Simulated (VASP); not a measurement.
# In2Ni3S2 (R-3m) in VASP: single point with PBEsol

Aim: the single point of In2Ni3S2 with PBEsol.

Everything below comes from runs of VASP 6.6.1. Logs are shortened: lines on timing, memory, paths and dates and some standing lists are left out, and cuts for length are marked.

### 1 The cell of the first run

It takes space group R-3m (No. 166, trigonal). Conventional cell: a = 5.323 Å, b = 5.323 Å, c = 13.404 Å, α = 90.00°, β = 90.00°, γ = 120.00°. Within 3.5 Å of In (site symmetry -3m) lie 6 Ni at 2.66 Å and 8 S at 2.97 to 3.42 Å. Within 3.8 Å of In (site symmetry -3m) lie 6 Ni at 2.71 Å and 8 S at 3.16 to 3.73 Å and 6 In at 3.80 Å. Ni (site symmetry 2/m) has 2 S at 2.14 Å and 4 Ni at 2.66 Å and 4 In at 2.66 to 2.71 Å within 2.8 Å. Within 2.8 Å of S (site symmetry 3m) lie 3 Ni at 2.14 Å.

### 2 Single point, PBEsol

INCAR reads:

```
SYSTEM = In2Ni3S2
PREC = Accurate
ENCUT = 600
EDIFF = 1E-6
ISMEAR = 0
SIGMA = 0.1
LREAL = .FALSE.
LASPH = .TRUE.
NELM = 120
ALGO = Normal
ISIF = 2
LWAVE = .FALSE.
LCHARG = .FALSE.
GGA = PS
NBANDS = 43
GGA_COMPAT = .FALSE.
```

KPOINTS reads:

```
regular mesh
0
G
  9 9 9
  0 0 0
```

POSCAR reads:

```
In2Ni3S2
1.0
    2.6613524711      1.5365325656      4.4681361338
   -2.6613524711      1.5365325656      4.4681361338
    0.0000000000     -3.0730651313      4.4681361338
In Ni S
2 3 2
Direct
    0.5000000000      0.5000000000      0.5000000000
    0.0000000000      0.0000000000      0.0000000000
    0.5000000000      0.0000000000      0.0000000000
    0.0000000000      0.5000000000      0.0000000000
    0.0000000000      0.0000000000      0.5000000000
    0.7216873070      0.7216873070      0.7216873070
    0.2783126930      0.2783126930      0.2783126930
```

Potentials or basis: VASP PAW PBE potentials, release 64 (In_d, Ni, S).

On the command line:

```sh
> cat potpaw_PBE.64/In_d/POTCAR potpaw_PBE.64/Ni/POTCAR potpaw_PBE.64/S/POTCAR > POTCAR
> mpirun -np 1 vasp_std > vasp.out
```

OUTCAR:

```text
SYSTEM = In2Ni3S2
   PREC = Accurate
   ENCUT = 600
   EDIFF = 1E-6
   ISMEAR = 0
   LREAL = .FALSE.
   LASPH = .TRUE.
   NELM = 120
   ISIF = 2
   GGA = PS

 ion  position               nearest neighbor table
   1  0.500  0.500  0.500-   5 2.66   5 2.66   3 2.66   3 2.66   4 2.66   4 2.66   6 2.97   7 2.97
                             2 3.80   2 3.80   2 3.80   2 3.80   2 3.80   2 3.80
   2  0.000  0.000  0.000-   3 2.71   4 2.71   4 2.71   3 2.71   5 2.71   5 2.71   6 3.16   7 3.16
                             6 3.16   7 3.16   6 3.16   7 3.16   1 3.80   1 3.80   1 3.80   1 3.80
   3  0.500  0.000  0.000-   6 2.14   7 2.14   4 2.66   4 2.66   1 2.66   1 2.66   5 2.66   5 2.66
                             2 2.71   2 2.71
   4  0.000  0.500  0.000-   6 2.14   7 2.14   3 2.66   3 2.66   1 2.66   5 2.66   1 2.66   5 2.66
                             2 2.71   2 2.71
   5  0.000  0.000  0.500-   6 2.14   7 2.14   1 2.66   1 2.66   3 2.66   4 2.66   4 2.66   3 2.66
                             2 2.71   2 2.71
   6  0.722  0.722  0.722-   3 2.14   4 2.14   5 2.14   1 2.97   2 3.16   2 3.16   2 3.16
   7  0.278  0.278  0.278-   3 2.14   4 2.14   5 2.14   1 2.97   2 3.16   2 3.16   2 3.16

  LATTYP: Found a trigonal (rhomboedric) cell.
 ALAT       =     5.4229115621
 COS(alpha) =     0.5183076546

  Lattice vectors:

 A1 = (   2.6613524711,   1.5365325656,   4.4681361338)
 A2 = (  -2.6613524711,   1.5365325656,   4.4681361338)
 A3 = (   0.0000000000,  -3.0730651313,   4.4681361338)

Analysis of symmetry for initial positions (statically):
=====================================================================
 Subroutine PRICEL returns:
 Original cell was already a primitive cell.

 Routine SETGRP: Setting up the symmetry group for a
 trigonal (rhombohedral) supercell.

 Subroutine GETGRP returns: Found 12 space group operations
 (whereof 12 operations were pure point group operations)
 out of a pool of 12 trial point group operations.

The static configuration has the point symmetry D_3d.

Analysis of symmetry for dynamics (positions and initial velocities):
=====================================================================
 Subroutine PRICEL returns:
 Original cell was already a primitive cell.

 Routine SETGRP: Setting up the symmetry group for a
 trigonal (rhombohedral) supercell.

 Subroutine GETGRP returns: Found 12 space group operations
 (whereof 12 operations were pure point group operations)
 out of a pool of 12 trial point group operations.

The dynamic configuration has the point symmetry D_3d.

 Subroutine INISYM returns: Found 12 space group operations
 (whereof 12 operations are pure point group operations),
 and found     1 'primitive' translations

----------------------------------------------------------------------------------------

                                     Primitive cell

  volume of cell :     109.6281

  direct lattice vectors                    reciprocal lattice vectors
     2.661352471  1.536532566  4.468136134     0.187874400  0.108469336  0.074602323
    -2.661352471  1.536532566  4.468136134    -0.187874400  0.108469336  0.074602323
     0.000000000 -3.073065131  4.468136134     0.000000000 -0.216938671  0.074602323

  length of vectors
     5.422911562  5.422911562  5.422911562     0.229407702  0.229407702  0.229407702

  position of ions in fractional coordinates (direct lattice)
     0.500000000  0.500000000  0.500000000
     0.000000000  0.000000000  0.000000000
     0.500000000  1.000000000  0.000000000
     1.000000000  0.500000000  0.000000000
     0.000000000  0.000000000  0.500000000
     0.721687307  0.721687307  0.721687307
     0.278312693  0.278312693  0.278312693

  ion indices of the primitive-cell ions
   primitive index   ion index
                 1           1
                 2           2
                 3           3
                 4           4
                 5           5
                 6           6
                 7           7

----------------------------------------------------------------------------------------

 KPOINTS: regular mesh

Automatic generation of k-mesh.
 Grid dimensions read from file:
 generate k-points for:    9    9    9

 Generating k-lattice:

  Cartesian coordinates                     Fractional coordinates (reciprocal lattice)
     0.020874933  0.012052148  0.008289147     0.111111111 -0.000000000  0.000000000
    -0.020874933  0.012052148  0.008289147    -0.000000000  0.111111111  0.000000000
     0.000000000 -0.024104297  0.008289147     0.000000000  0.000000000  0.111111111

  Length of vectors
     0.025489745  0.025489745  0.025489745

  Shift w.r.t. Gamma in fractional coordinates (k-lattice)
     0.000000000  0.000000000  0.000000000

 Subroutine IBZKPT returns following result:
 ===========================================

 Found     85 irreducible k-points:

 Following reciprocal coordinates:
            Coordinates               Weight
  0.000000  0.000000  0.000000      1.000000
  0.111111  0.000000 -0.000000      6.000000
  0.222222 -0.000000 -0.000000      6.000000
  0.333333  0.000000 -0.000000      6.000000
  0.444444 -0.000000 -0.000000      6.000000
  0.111111  0.111111 -0.000000      6.000000
[... 16 lines left out ...]
 -0.333333  0.333333  0.000000      6.000000
  0.444444  0.444444 -0.000000      6.000000
 [... further k-points ...]
   k-points           NKPTS =     85   k-points in BZ     NKDIM =     85   number of bands    NBANDS=     43
   number of dos      NEDOS =    301   number of ions     NIONS =      7
   total plane-waves  NPLWV = 110592
   dimension x,y,z NGX =    48 NGY =   48 NGZ =   48
   dimension x,y,z NGXF=    96 NGYF=   96 NGZF=   96
   ions per type =               2   3   2
   NGX,Y,Z   is equivalent  to a cutoff of  14.71, 14.71, 14.71 a.u.
   NGXF,Y,Z  is equivalent  to a cutoff of  29.43, 29.43, 29.43 a.u.
 SYSTEM =  In2Ni3S2
   PREC   = accura    normal or accurate (medium, high low for compatibility)
   ISTART =      0    job   : 0-new  1-cont  2-samecut
   ICHARG =      2    charge: 1-file 2-atom 10-const
   ISPIN  =      1    spin polarized calculation?
   LNONCOLLINEAR =      F non collinear calculations
   LSORBIT =      F    spin-orbit coupling
   LASPH  =      T    aspherical Exc in radial PAW
   ENCUT  =  600.0 eV  44.10 Ry    6.64 a.u.  10.83 10.83 10.83*2*pi/ulx,y,z
   NELM   =    120;   NELMIN=  2; NELMDL= -5     # of ELM steps
   EDIFF  = 0.1E-05   stopping-criterion for ELM
   LREAL  =      F    real-space projection
   EDIFFG = 0.1E-04   stopping-criterion for IOM
   NSW    =      0    number of steps for IOM
   IBRION =     -1    ionic relax: 0-MD 1-quasi-New 2-CG
   NFREE  =      0    steps in history (QN), initial steepest desc. (CG)
   ISIF   =      2    stress and relaxation
   ISYM   =      2    0-nonsym 1-usesym 2-fastsym
   POTIM  = 0.5000    time-step for ionic-motion
   TEBEG  =    0.0;   TEEND  =   0.0 temperature during run
   PSTRESS=    0.0 pullay stress
   NELECT =      68.0000    total number of electrons
   NUPDOWN=      -1.0000    fix difference up-down
   EMIN   =  10.00;   EMAX   =-10.00  energy-range for DOS
   EFERMI =   0.00;   METHOD = LEGACY
   ISMEAR =     0;   SIGMA  =   0.10  broadening in eV -4-tet -1-fermi 0-gaus
   EFERMI_NEDOS =   21; number of points for ismear=-14 and -15
   IALGO  =     38    algorithm
   IMIX   =      4    mixing-type and parameters
     AMIX     =   0.40;   BMIX     =  1.00
     AMIX_MAG =   1.60;   BMIX_MAG =  1.00
  volume/ion in A,a.u.               =      15.66       105.69
  Fermi-wavevector in a.u.,A,eV,Ry     =   1.396166  2.638372 26.521575  1.949281
  Thomas-Fermi vector in A             =   2.519547
   LORBIT       =      0    0 simple, 1 ext, 2 COOP (PROOUT), +10 PAW based schemes
   GGA     = PS    functional components
   LHFCALC =     F    Hartree Fock is set to
   AEXX    =    0.0000 exact exchange contribution
   IVDW    =     0    specifies the selected vdW correction
   LEPSILON=     F    determine dielectric tensor
   LRPA    =     F    only Hartree local field effects (RPA)
 non-spin polarized calculation
 Gauss-broadening in eV      SIGMA  =   0.10
  energy-cutoff  :      600.00
  volume of cell :      109.63
 maximum number of plane-waves:      3684
 NGX is ok and might be reduce to    48
   NGX = 21   NGY = 21   NGZ = 21

 number of electron      67.9999994 magnetization

 Free energy of the ion-electron system (eV)
  ---------------------------------------------------
  ext. energy  EPLUGINS =         0.00000000
  ---------------------------------------------------
  free energy    TOTEN  =       -36.48615946 eV

  energy without entropy =      -36.46970610  energy(sigma->0) =      -36.47793278

 E-fermi :   8.7339     XC(G=0): -11.7081

 val. band max:        8.7187974075   @ k =   0.3333   0.3333   0.2222
 cond. band min:       8.7445463344   @ k =  -0.4444   0.2222   0.1111
 fundamental gap:      0.0257489269
 Fermi energy:         8.7339130851

 k-point     1 :       0.0000    0.0000    0.0000
  band No.  band energies     occupation
      1      -6.2284      2.00000
      2      -5.8245      2.00000
      3      -5.8245      2.00000
      4      -5.8065      2.00000
      5      -5.8065      2.00000
      6      -5.7867      2.00000
[... 35 lines left out ...]
     42      13.7400      0.00000
     43      14.1221      0.00000

 k-point     2 :       0.1111    0.0000   -0.0000
  band No.  band energies     occupation
      1      -6.1817      2.00000
      2      -5.8367      2.00000
      3      -5.8206      2.00000
      4      -5.8030      2.00000
      5      -5.8008      2.00000
      6      -5.7788      2.00000
[... 35 lines left out ...]
     42      13.9150      0.00000
     43      14.1959      0.00000

 k-point     3 :       0.2222   -0.0000   -0.0000
  band No.  band energies     occupation
      1      -6.0668      2.00000
      2      -5.8724      2.00000
      3      -5.8111      2.00000
      4      -5.7871      2.00000
      5      -5.7844      2.00000
      6      -5.7551      2.00000
[... 919 lines left out ...]
      6      -5.7320      2.00000
[... 35 lines left out ...]
     42      14.3739      0.00000
     43      15.0430      0.00000

 k-point    24 :       0.4444    0.4444   -0.0000
  band No.  band energies     occupation
      1      -6.0608      2.00000
      2      -5.7899      2.00000
      3      -5.7733      2.00000
      4      -5.7468      2.00000
      5      -5.7409      2.00000
      6      -5.7139      2.00000
[... 35 lines left out ...]
     42      14.2768      0.00000
     43      14.6918      0.00000

 [... further k-points ...]

------------------------ aborting loop because EDIFF is reached ----------------------------------------

  FORCE on cell =-STRESS in cart. coord.  units (eV):
  Direction    XX          YY          ZZ          XY          YZ          ZX
  --------------------------------------------------------------------------------------
  -------------------------------------------------------------------------------------
  Total        0.0340705      0.0340705      0.0771343      0.0000000     -0.0000000      0.0000000
  in kB        0.4979284      0.4979284      1.1272922      0.0000000     -0.0000000      0.0000000
  external PRESSURE =       0.7077163 kB  Pullay stress =       0.0000000 kB

 VOLUME and BASIS-vectors are now :
 -----------------------------------------------------------------------------
  energy-cutoff  :      600.00
  volume of cell :      109.63
      direct lattice vectors                 reciprocal lattice vectors
     2.661352471  1.536532566  4.468136134     0.187874400  0.108469336  0.074602323
    -2.661352471  1.536532566  4.468136134    -0.187874400  0.108469336  0.074602323
     0.000000000 -3.073065131  4.468136134     0.000000000 -0.216938671  0.074602323

 POSITION                                       TOTAL-FORCE (eV/Angst)
 -----------------------------------------------------------------------------------
      0.00000     -0.00000      6.70220         0.000000     -0.000000      0.000000
      0.00000      0.00000      0.00000        -0.000000      0.000000      0.000000
      1.33068      0.76827      2.23407        -0.000000     -0.000000      0.000000
     -1.33068      0.76827      2.23407        -0.000000      0.000000      0.000000
      0.00000     -1.53653      2.23407         0.000000      0.000000     -0.000000
      0.00000     -0.00000      9.67379        -0.000000      0.000000     -0.029965
      0.00000     -0.00000      3.73062        -0.000000     -0.000000      0.029965
 -----------------------------------------------------------------------------------
    total drift:                                0.000000     -0.000000      0.000000

  FREE ENERGIE OF THE ION-ELECTRON SYSTEM (eV)
  ---------------------------------------------------
  free  energy   TOTEN  =       -36.4861594567 eV

  energy  without entropy=      -36.4697061017  energy(sigma->0) =      -36.47793278
```

Run time: 12 min. Hardware: 1 thread of AMD EPYC 7R13 (Zen 3), shared host; peak memory 0.58 GiB.

Results:

- Free energy: -36.4862 eV
- Pressure: 0.1 GPa
- Largest force: 0.030 eV/Å
- Band gap on the k mesh: zero (bands 34 and 35 overlap by 0.39 eV)

Forces on the atoms (eV/Å):
```
In   0.000  0.000  0.000
In   0.000  0.000  0.000
Ni   0.000  0.000  0.000
Ni   0.000  0.000  0.000
Ni   0.000  0.000  0.000
S    0.000  0.000 -0.030
S    0.000  0.000  0.030
```

Caveat: the PAW data sets were made with another functional, which shifts forces and pressure a little; spin-orbit coupling is left out, which moves the levels of the heavy elements; the run has no spin polarisation. With open d or f shells a metallic result of PBEsol can be an artefact of self-interaction; +U or a hybrid may open a gap.

The gap in the log of VASP goes by the Fermi energy; the results here count the filled bands.